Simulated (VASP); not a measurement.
# Gap, carriers and strain in CdCl2, part 5 of 11

Wanted: where the band edges of CdCl2 lie, how heavy the carriers are and how strain moves the gap. The start is a computed cell from the Materials Project.

VASP 6.6.1, plane waves and PAW; the level of theory is named at each step.

So far, least gap on mesh and path (eV): step 3 (bands on a dense mesh, LDA) 3.40; step 5 (bands with spin-orbit coupling, LDA, spin-orbit coupling) 3.40.

## Step 7: Dielectric tensor, Born charges and zone-centre modes (continued)

Level of this step: LDA; plane waves and PAW (Cd, Cl) (VASP).

OUTCAR, selected parts (step 7):

```text
   k-points           NKPTS =    436   k-points in BZ     NKDIM =    436   number of bands    NBANDS=     19

   NELECT =      26.0000    total number of electrons

  Total       -1.0991421     -1.1334772     -0.5462021      0.0257564     -0.0007569      0.0005199
  in kB      -22.1129222    -22.8036873    -10.9886824      0.5181767     -0.0152283      0.0104592
  external PRESSURE =     -18.6350973 kB  Pullay stress =       0.0000000 kB

 POSITION                                       TOTAL-FORCE (eV/Angst)
 -----------------------------------------------------------------------------------
      2.88690      1.67419      0.00000         0.000000      0.000000      0.000000
      4.81348      2.79081      1.38183        -0.002150      0.002321     -0.001769
      1.60500      1.02866      4.78363         0.002150     -0.002321      0.001769
 -----------------------------------------------------------------------------------
    total drift:                                0.000000      0.000000      0.000000

 MACROSCOPIC STATIC DIELECTRIC TENSOR (including local field effects in DFT)
 ------------------------------------------------------
           3.598597    -0.012472    -0.002818
          -0.012473     3.613322    -0.005668
          -0.002817    -0.005668     2.748375
 ------------------------------------------------------

 PIEZOELECTRIC TENSOR (including local field effects)  for field in x, y, z        (C/m^2)
          XX          YY          ZZ          XY          YZ          ZX
  --------------------------------------------------------------------------------
  x     0.00000     0.00000     0.00000     0.00000     0.00000     0.00000
  y     0.00000     0.00000     0.00000     0.00000     0.00000     0.00000
  z     0.00000     0.00000     0.00000     0.00000     0.00000     0.00000

 BORN EFFECTIVE CHARGES (including local field effects) (in |e|, cummulative output)
 ---------------------------------------------------------------------------------
 ion    1
    1     2.65997    -0.00412    -0.00142
    2    -0.00409     2.66366    -0.00047
    3    -0.00372    -0.00295     1.33175
 ion    2
    1    -1.32998     0.00206     0.00071
    2     0.00205    -1.33183     0.00024
    3     0.00186     0.00147    -0.66587
 ion    3
    1    -1.32998     0.00206     0.00071
    2     0.00205    -1.33183     0.00024
    3     0.00186     0.00147    -0.66587

 Eigenvectors and eigenvalues of the dynamical matrix
 ----------------------------------------------------

   1 f  =    6.455025 THz    40.558118 2PiTHz  215.316454 cm-1    26.695826 meV
             X         Y         Z           dx          dy          dz
      2.886899  1.674187  0.000000     0.000000   -0.000000   -0.000000
      4.813475  2.790811  1.381826     0.001213    0.004005   -0.707094
      1.604997  1.028660  4.783627    -0.001213   -0.004005    0.707094

   2 f  =    6.112375 THz    38.405185 2PiTHz  203.886884 cm-1    25.278741 meV
             X         Y         Z           dx          dy          dz
      2.886899  1.674187  0.000000     0.012440    0.009193    0.621201
      4.813475  2.790811  1.381826    -0.010671   -0.007670   -0.553861
      1.604997  1.028660  4.783627    -0.010671   -0.007670   -0.553861

   3 f  =    4.651995 THz    29.229346 2PiTHz  155.173848 cm-1    19.239096 meV
             X         Y         Z           dx          dy          dz
      2.886899  1.674187  0.000000     0.525865    0.332081   -0.014439
      4.813475  2.790811  1.381826    -0.467672   -0.295949    0.013673
      1.604997  1.028660  4.783627    -0.467672   -0.295949    0.013673

   4 f  =    4.626323 THz    29.068044 2PiTHz  154.317521 cm-1    19.132926 meV
             X         Y         Z           dx          dy          dz
      2.886899  1.674187  0.000000    -0.331900    0.523943   -0.000768
      4.813475  2.790811  1.381826     0.296219   -0.468952    0.000978
      1.604997  1.028660  4.783627     0.296219   -0.468952    0.000978

   5 f  =    3.949269 THz    24.813987 2PiTHz  131.733423 cm-1    16.332855 meV
             X         Y         Z           dx          dy          dz
      2.886899  1.674187  0.000000    -0.000000   -0.000000   -0.000000
      4.813475  2.790811  1.381826     0.066681   -0.703945   -0.003872
      1.604997  1.028660  4.783627    -0.066681    0.703945    0.003872

   6 f  =    3.906945 THz    24.548057 2PiTHz  130.321647 cm-1    16.157818 meV
             X         Y         Z           dx          dy          dz
      2.886899  1.674187  0.000000     0.000000   -0.000000   -0.000000
      4.813475  2.790811  1.381826    -0.703955   -0.066673   -0.001585
      1.604997  1.028660  4.783627     0.703955    0.066673    0.001585

   7 f/i=    0.002972 THz     0.018675 2PiTHz    0.099144 cm-1     0.012292 meV
             X         Y         Z           dx          dy          dz
      2.886899  1.674187  0.000000     0.687113    0.252020    0.277442
      4.813475  2.790811  1.381826     0.386344    0.141772    0.155988
      1.604997  1.028660  4.783627     0.386344    0.141772    0.155988

   8 f/i=    0.005003 THz     0.031432 2PiTHz    0.166868 cm-1     0.020689 meV
             X         Y         Z           dx          dy          dz
      2.886899  1.674187  0.000000    -0.329308    0.127328    0.699574
      4.813475  2.790811  1.381826    -0.184450    0.071398    0.392238
      1.604997  1.028660  4.783627    -0.184450    0.071398    0.392238

   9 f/i=    0.011184 THz     0.070271 2PiTHz    0.373059 cm-1     0.046253 meV
             X         Y         Z           dx          dy          dz
      2.886899  1.674187  0.000000    -0.180515    0.731707   -0.217997
      4.813475  2.790811  1.381826    -0.100696    0.408952   -0.121929
      1.604997  1.028660  4.783627    -0.100696    0.408952   -0.121929

 MACROSCOPIC STATIC DIELECTRIC TENSOR IONIC CONTRIBUTION
 ------------------------------------------------------
           4.188257    -0.038698    -0.024354
          -0.038698     4.229973    -0.018354
          -0.024354    -0.018354     0.607151
 ------------------------------------------------------

 ELASTIC MODULI CONTR FROM IONIC RELAXATION (kBar)
 Direction    XX          YY          ZZ          XY          YZ          ZX
 --------------------------------------------------------------------------------
 XX        -273.6213   -270.3869   -353.8146     -5.3072    -14.1421     -5.1845
 YY        -270.3869   -270.4660   -351.6299     -2.0429      6.4136     -4.6039
 ZZ        -353.8146   -351.6299   -458.7637     -4.9327     -5.8190     -3.8082
 XY          -5.3072     -2.0429     -4.9327     -3.2474    -20.1819      1.1008
 YZ         -14.1421      6.4136     -5.8190    -20.1819   -127.6777     -5.9448
 ZX          -5.1845     -4.6039     -3.8082      1.1008     -5.9448   -194.0792
 --------------------------------------------------------------------------------

 PIEZOELECTRIC TENSOR IONIC CONTR  for field in x, y, z        (C/m^2)
          XX          YY          ZZ          XY          YZ          ZX
  --------------------------------------------------------------------------------
  x    -0.00000    -0.00000    -0.00000    -0.00000    -0.00000     0.00000
  y    -0.00000    -0.00000    -0.00000    -0.00000    -0.00000    -0.00000
  z     0.00000     0.00000     0.00000     0.00000     0.00000     0.00000

[... 8 parts as in an earlier step ...]

[... 2 further parts left out ...]
```

Energies printed during the response cycles are not total energies of the cell.

Numbers from this step:

```
bands                     : 19
irreducible k-points      : 436
pressure of the cell      : -1.864 GPa
largest force of the cell : 0.003625 eV/Å
Fermi energy              : -0.8601 eV
valence top at k          : 0.25, 0.4167, 0.1667
gap on the k-mesh         : 3.399 eV
```

Electronic dielectric tensor with local fields:

```
 3.60 -0.01  0.00
-0.01  3.61 -0.01
 0.00 -0.01  2.75
```

Ionic part of the static dielectric tensor:

```
 4.19 -0.04 -0.02
-0.04  4.23 -0.02
-0.02 -0.02  0.61
```

Born effective charge (e), principal values of the symmetric part by kind of site:

```
atom  atoms with these values    low  middle   high   mean
 Cd1                        1   1.33    2.66   2.67   2.22
 Cl2                        2  -1.33   -1.33  -0.67  -1.11
```

In full for Cd1:

```
2.66 0.00 0.00
0.00 2.66 0.00
0.00 0.00 1.33
```

Lines of the infrared spectrum (strongest = 100):

```
position (cm⁻¹)  squared mode dipole, relative
            130                            0.0
            132                            0.0
            154                            100
            155                             99
            204                             25
            215                            0.0
```

Transverse limit, no LO-TO splitting. Modes at Γ, with each element's share of the kinetic energy:

```
mode  frequency (cm⁻¹)  symmetry      IR  Cd %  Cl %
   1              -0.4  acoustic  8.6e-7    62    38
   2              -0.2  acoustic  6.7e-8    61    39
   3              -0.1  acoustic  6.1e-8    61    39
   4             130.3        Ag       0     0   100
   5             131.7        Ag       0     0   100
   6             154.3        Au    0.16    38    62
   7             155.2        Au    0.16    39    61
   8             203.9        Au   0.041    39    61
   9             215.3        Ag       0     0   100
```

Displacements in mode 4 (130.3 cm⁻¹), the largest set to 1:
```
Cd1  0.00  0.00  0.00
Cl2 -1.00 -0.09  0.00
Cl3  1.00  0.09  0.00
```

Displacements in mode 5 (131.7 cm⁻¹), the largest set to 1:
```
Cd1  0.00  0.00  0.00
Cl2  0.09 -1.00 -0.01
Cl3 -0.09  1.00  0.01
```

## Step 8: Bands on the mesh of the strain series

The unstrained gap is taken on the mesh of the strained cells, so that mesh errors cancel.

INCAR

```
SYSTEM = CdCl2
PREC = Accurate
ENCUT = 400
EDIFF = 1E-06
NELM = 100
ISMEAR = 0
SIGMA = 0.02
LREAL = .FALSE.
ALGO = Normal
GGA = CA
NBANDS = 26
LORBIT = 11
LWAVE = .FALSE.
LCHARG = .FALSE.
KPAR = 4
ISIF = 2
```

POSCAR

```
CdCl2
1.0
    3.8576180000      0.0000000000      0.0000000000
    1.9161800000      3.3483750000      0.0000000000
    0.6446740000      0.4710960000      6.1654530000
Cd Cl
1 2
Direct
    0.5000000000      0.5000000000      0.0000000000
    0.8119801272      0.8019492621      0.2241240807
    0.1880198728      0.1980507379      0.7758759193
```

KPOINTS

```
Automatic mesh
0
Gamma
8 8 6
0 0 0
```

KPOINTS_OPT

```
Line mode
16
Line-mode
Reciprocal
  0.00000000   0.00000000   0.50000000 X
  0.00000000   0.00000000   0.00000000 GAMMA

  0.00000000   0.00000000   0.00000000 GAMMA
  0.50000000   0.00000000   0.00000000 Y

  0.50000000   0.00000000   0.50000000 L
  0.00000000   0.00000000   0.00000000 GAMMA

  0.00000000   0.00000000   0.00000000 GAMMA
  0.00000000   0.50000000   0.00000000 Z

  0.00000000   0.50000000   0.50000000 N
  0.00000000   0.00000000   0.00000000 GAMMA

  0.00000000   0.00000000   0.00000000 GAMMA
  0.50000000   0.50000000   0.00000000 M

  0.50000000   0.50000000   0.50000000 R
  0.00000000   0.00000000   0.00000000 GAMMA
```

The projector-augmented-wave data sets are Cd and Cl (LDA family, release 64).

Run with:

```sh
> mpirun -np 4 vasp_std
```

The program printed:

```text
[... set-up lines as in an earlier step ...]
 entering main loop
       N       E                     dE             d eps       ncg     rms          rms(c)
DAV:   1     0.154809708761E+03    0.15481E+03   -0.10483E+04 10248   0.729E+02
DAV:   2    -0.913108283891E+00   -0.15572E+03   -0.14879E+03 12302   0.214E+02
DAV:   3    -0.971265189798E+01   -0.87995E+01   -0.87586E+01 12432   0.523E+01
DAV:   4    -0.978992710554E+01   -0.77275E-01   -0.77252E-01 12724   0.499E+00
DAV:   5    -0.979110084649E+01   -0.11737E-02   -0.11737E-02 12674   0.609E-01    0.861E+00
DAV:   6    -0.925358661009E+01    0.53751E+00   -0.64771E-01 12116   0.986E+00    0.697E+00
DAV:   7    -0.920083304705E+01    0.52754E-01   -0.21862E-01 12354   0.292E+00    0.308E+00
DAV:   8    -0.919435421978E+01    0.64788E-02   -0.49051E-02 12350   0.196E+00    0.526E-01
DAV:   9    -0.919378452891E+01    0.56969E-03   -0.43635E-03 12572   0.761E-01    0.215E-01
DAV:  10    -0.919374190019E+01    0.42629E-04   -0.36682E-04 12248   0.127E-01    0.423E-02
DAV:  11    -0.919373776460E+01    0.41356E-05   -0.11027E-04 12474   0.984E-02    0.292E-02
DAV:  12    -0.919373815840E+01   -0.39379E-06   -0.12875E-05 12098   0.241E-02    0.788E-03
DAV:  13    -0.919373835709E+01   -0.19870E-06   -0.16749E-06 11648   0.119E-02
   1 F= -.91937384E+01 E0= -.91937384E+01  d E =-.115291E-19
 Start KPOINTS_OPT (optional k-point list driver)
k-point batch [1-112\112]
       N       E                     dE             ncg
DAV:   1     0.445127137889E+04   -0.36190E+05     5864
DAV:   2    -0.131670679154E+05   -0.17618E+05     6960
DAV:   3    -0.141888674500E+05   -0.10218E+04     7128
DAV:   4    -0.141981432085E+05   -0.92758E+01     7154
DAV:   5    -0.141982834205E+05   -0.14021E+00     7322
DAV:   6    -0.141982862816E+05   -0.28610E-02     7004
DAV:   7    -0.141982863484E+05   -0.66768E-04     7302
DAV:   8    -0.141982863498E+05   -0.14076E-05     5380
DAV:   9    -0.141982863500E+05   -0.20461E-06     4656
```

Elapsed: 35 s, on 4 MPI ranks of Intel Xeon 6975P-C (Granite Rapids), shared host; peak memory 1.8 GiB.

From OUTCAR (step 8):

```text
   k-points           NKPTS =    196   k-points in BZ     NKDIM =    196   number of bands    NBANDS=     26

   NELECT =      26.0000    total number of electrons

 E-fermi :  -0.8954

 k-point     2 :       0.1250    0.0000    0.0000
  band No.  band energies     occupation
    ...
      9      -2.1443      2.00000
     10      -1.8470      2.00000
     11      -1.4663      2.00000
     12      -1.2307      2.00000
     13      -1.0918      2.00000
     14       2.9169      0.00000
     15       5.4618      0.00000
     16       7.0979      0.00000
     17       8.2170      0.00000
     18       9.2253      0.00000
    ...

  Total       -1.0935732     -1.1276946     -0.5419179      0.0257518     -0.0008138      0.0005077
  in kB      -22.0008839    -22.6873499    -10.9024927      0.5180835     -0.0163720      0.0102148
  external PRESSURE =     -18.5302421 kB  Pullay stress =       0.0000000 kB

 POSITION                                       TOTAL-FORCE (eV/Angst)
 -----------------------------------------------------------------------------------
      2.88690      1.67419      0.00000        -0.000000      0.000000      0.000000
      4.81348      2.79081      1.38183        -0.002145      0.002319     -0.001744
      1.60500      1.02866      4.78363         0.002145     -0.002319      0.001744
 -----------------------------------------------------------------------------------
    total drift:                                0.000000      0.000000      0.000000

  FREE ENERGIE OF THE ION-ELECTRON SYSTEM (eV)
  ---------------------------------------------------
  free  energy   TOTEN  =        -9.1937383571 eV

  energy  without entropy=       -9.1937383571  energy(sigma->0) =       -9.19373836

[... 10 parts as in an earlier step ...]

[... 6 further parts left out ...]
```

Numbers from this step:

| Item | Value |
| --- | --- |
| SCF cycles | 13 |
| bands | 26 |
| irreducible k-points | 196 |
| free energy (TOTEN) | -9.194 eV |
| Fermi energy | -0.8954 eV |
| pressure | -1.853 GPa |
| least gap on mesh and path | 3.405 eV |
| least direct gap on mesh and path | 3.468 eV |
| valence top at k | 0.25, 0.5, 0.3333 |

The electronic bands at the labelled points (eV, zero at the valence-band top; v1 is the highest filled band, c1 the lowest empty one):

```
          point     v4     v3     v2     v1    c1    c2    c3    c4
              X  -0.75  -0.68  -0.08  -0.03  4.28  5.80  8.92  8.93
0.53 of the way  -0.69  -0.60  -0.08  -0.07  3.78  5.91  8.92  8.96
              Γ  -0.66  -0.25  -0.13  -0.06  3.40  5.95  8.92  9.01
0.53 of the way  -1.22  -1.16  -0.21  -0.07  4.86  6.90  8.27  9.68
              Y  -1.65  -1.48  -0.31  -0.06  4.84  7.00  9.03  9.67
      jump to L  -1.62  -1.09  -0.18  -0.07  4.59  6.66  9.40  9.40
0.53 of the way  -1.13  -1.00  -0.19  -0.08  4.81  6.64  8.16  9.59
              Γ  -0.66  -0.25  -0.13  -0.06  3.40  5.95  8.92  9.01
0.53 of the way  -1.23  -1.16  -0.23  -0.06  4.86  6.93  8.26  9.69
              Z  -1.65  -1.46  -0.35  -0.06  4.85  7.05  9.07  9.66
      jump to N  -1.61  -1.12  -0.15  -0.05  4.58  6.63  9.37  9.41
0.47 of the way  -1.22  -1.10  -0.15  -0.08  4.91  6.57  8.43  9.65
              Γ  -0.66  -0.25  -0.13  -0.06  3.40  5.95  8.92  9.01
0.47 of the way  -1.15  -0.94  -0.13  -0.07  4.66  6.75  8.03  9.55
              M  -1.69  -1.45  -0.05  -0.02  4.65  6.67  8.63  9.55
      jump to R  -1.60  -1.10  -0.39  -0.17  4.74  7.04  8.97  9.79
0.53 of the way  -1.09  -0.97  -0.34  -0.15  4.64  7.08  7.99  9.57
              Γ  -0.66  -0.25  -0.13  -0.06  3.40  5.95  8.92  9.01
```

Of the projections kept (Cd, Cl), the largest for each band there; the rest of the weight can lie on other orbitals:

```
point       v4       v3       v2       v1       c1       c2       c3       c4
    X  Cl 0.97  Cl 0.97  Cl 0.85  Cl 0.85  Cl 0.53  Cd 0.57  Cd 0.93  Cd 0.93
    Γ  Cl 0.97  Cl 0.99  Cl 0.85  Cl 0.85  Cd 0.52  Cd 0.70  Cd 0.92  Cd 0.92
    Y  Cl 0.93  Cl 0.95  Cl 0.88  Cl 0.87  Cd 0.63  Cd 0.58  Cd 0.54  Cd 0.66
    L  Cl 0.93  Cl 0.95  Cl 0.88  Cl 0.88  Cd 0.64  Cd 0.53  Cd 0.77  Cd 0.83
    Γ  Cl 0.97  Cl 0.99  Cl 0.85  Cl 0.85  Cd 0.52  Cd 0.70  Cd 0.92  Cd 0.92
    Z  Cl 0.93  Cl 0.95  Cl 0.88  Cl 0.87  Cd 0.63  Cd 0.57  Cd 0.54  Cd 0.68
```

The value for the least gap on mesh and path stays at 3.40 eV, as in step 3 (changed since: k-mesh 8×8×6 and points per path segment 16).

(Part 5 of 11 ends here.)

[Lines on the potential files, build, host, timing and source positions are cut from VASP's logs without a mark.]

[Logs are printed without paths, hosts, clocks, repeated set-up lines and the standing remarks that a program may print on its own settings, such as how far it seeks lower states.]

[Hosts, paths, dates, database ids (printed as entryN), source tags and the programs' standing remarks are cut or masked in the printed files.]

[In band tables of VASP the shares of atoms and orbitals are scaled to a sum of 1 inside the atoms' spheres.]
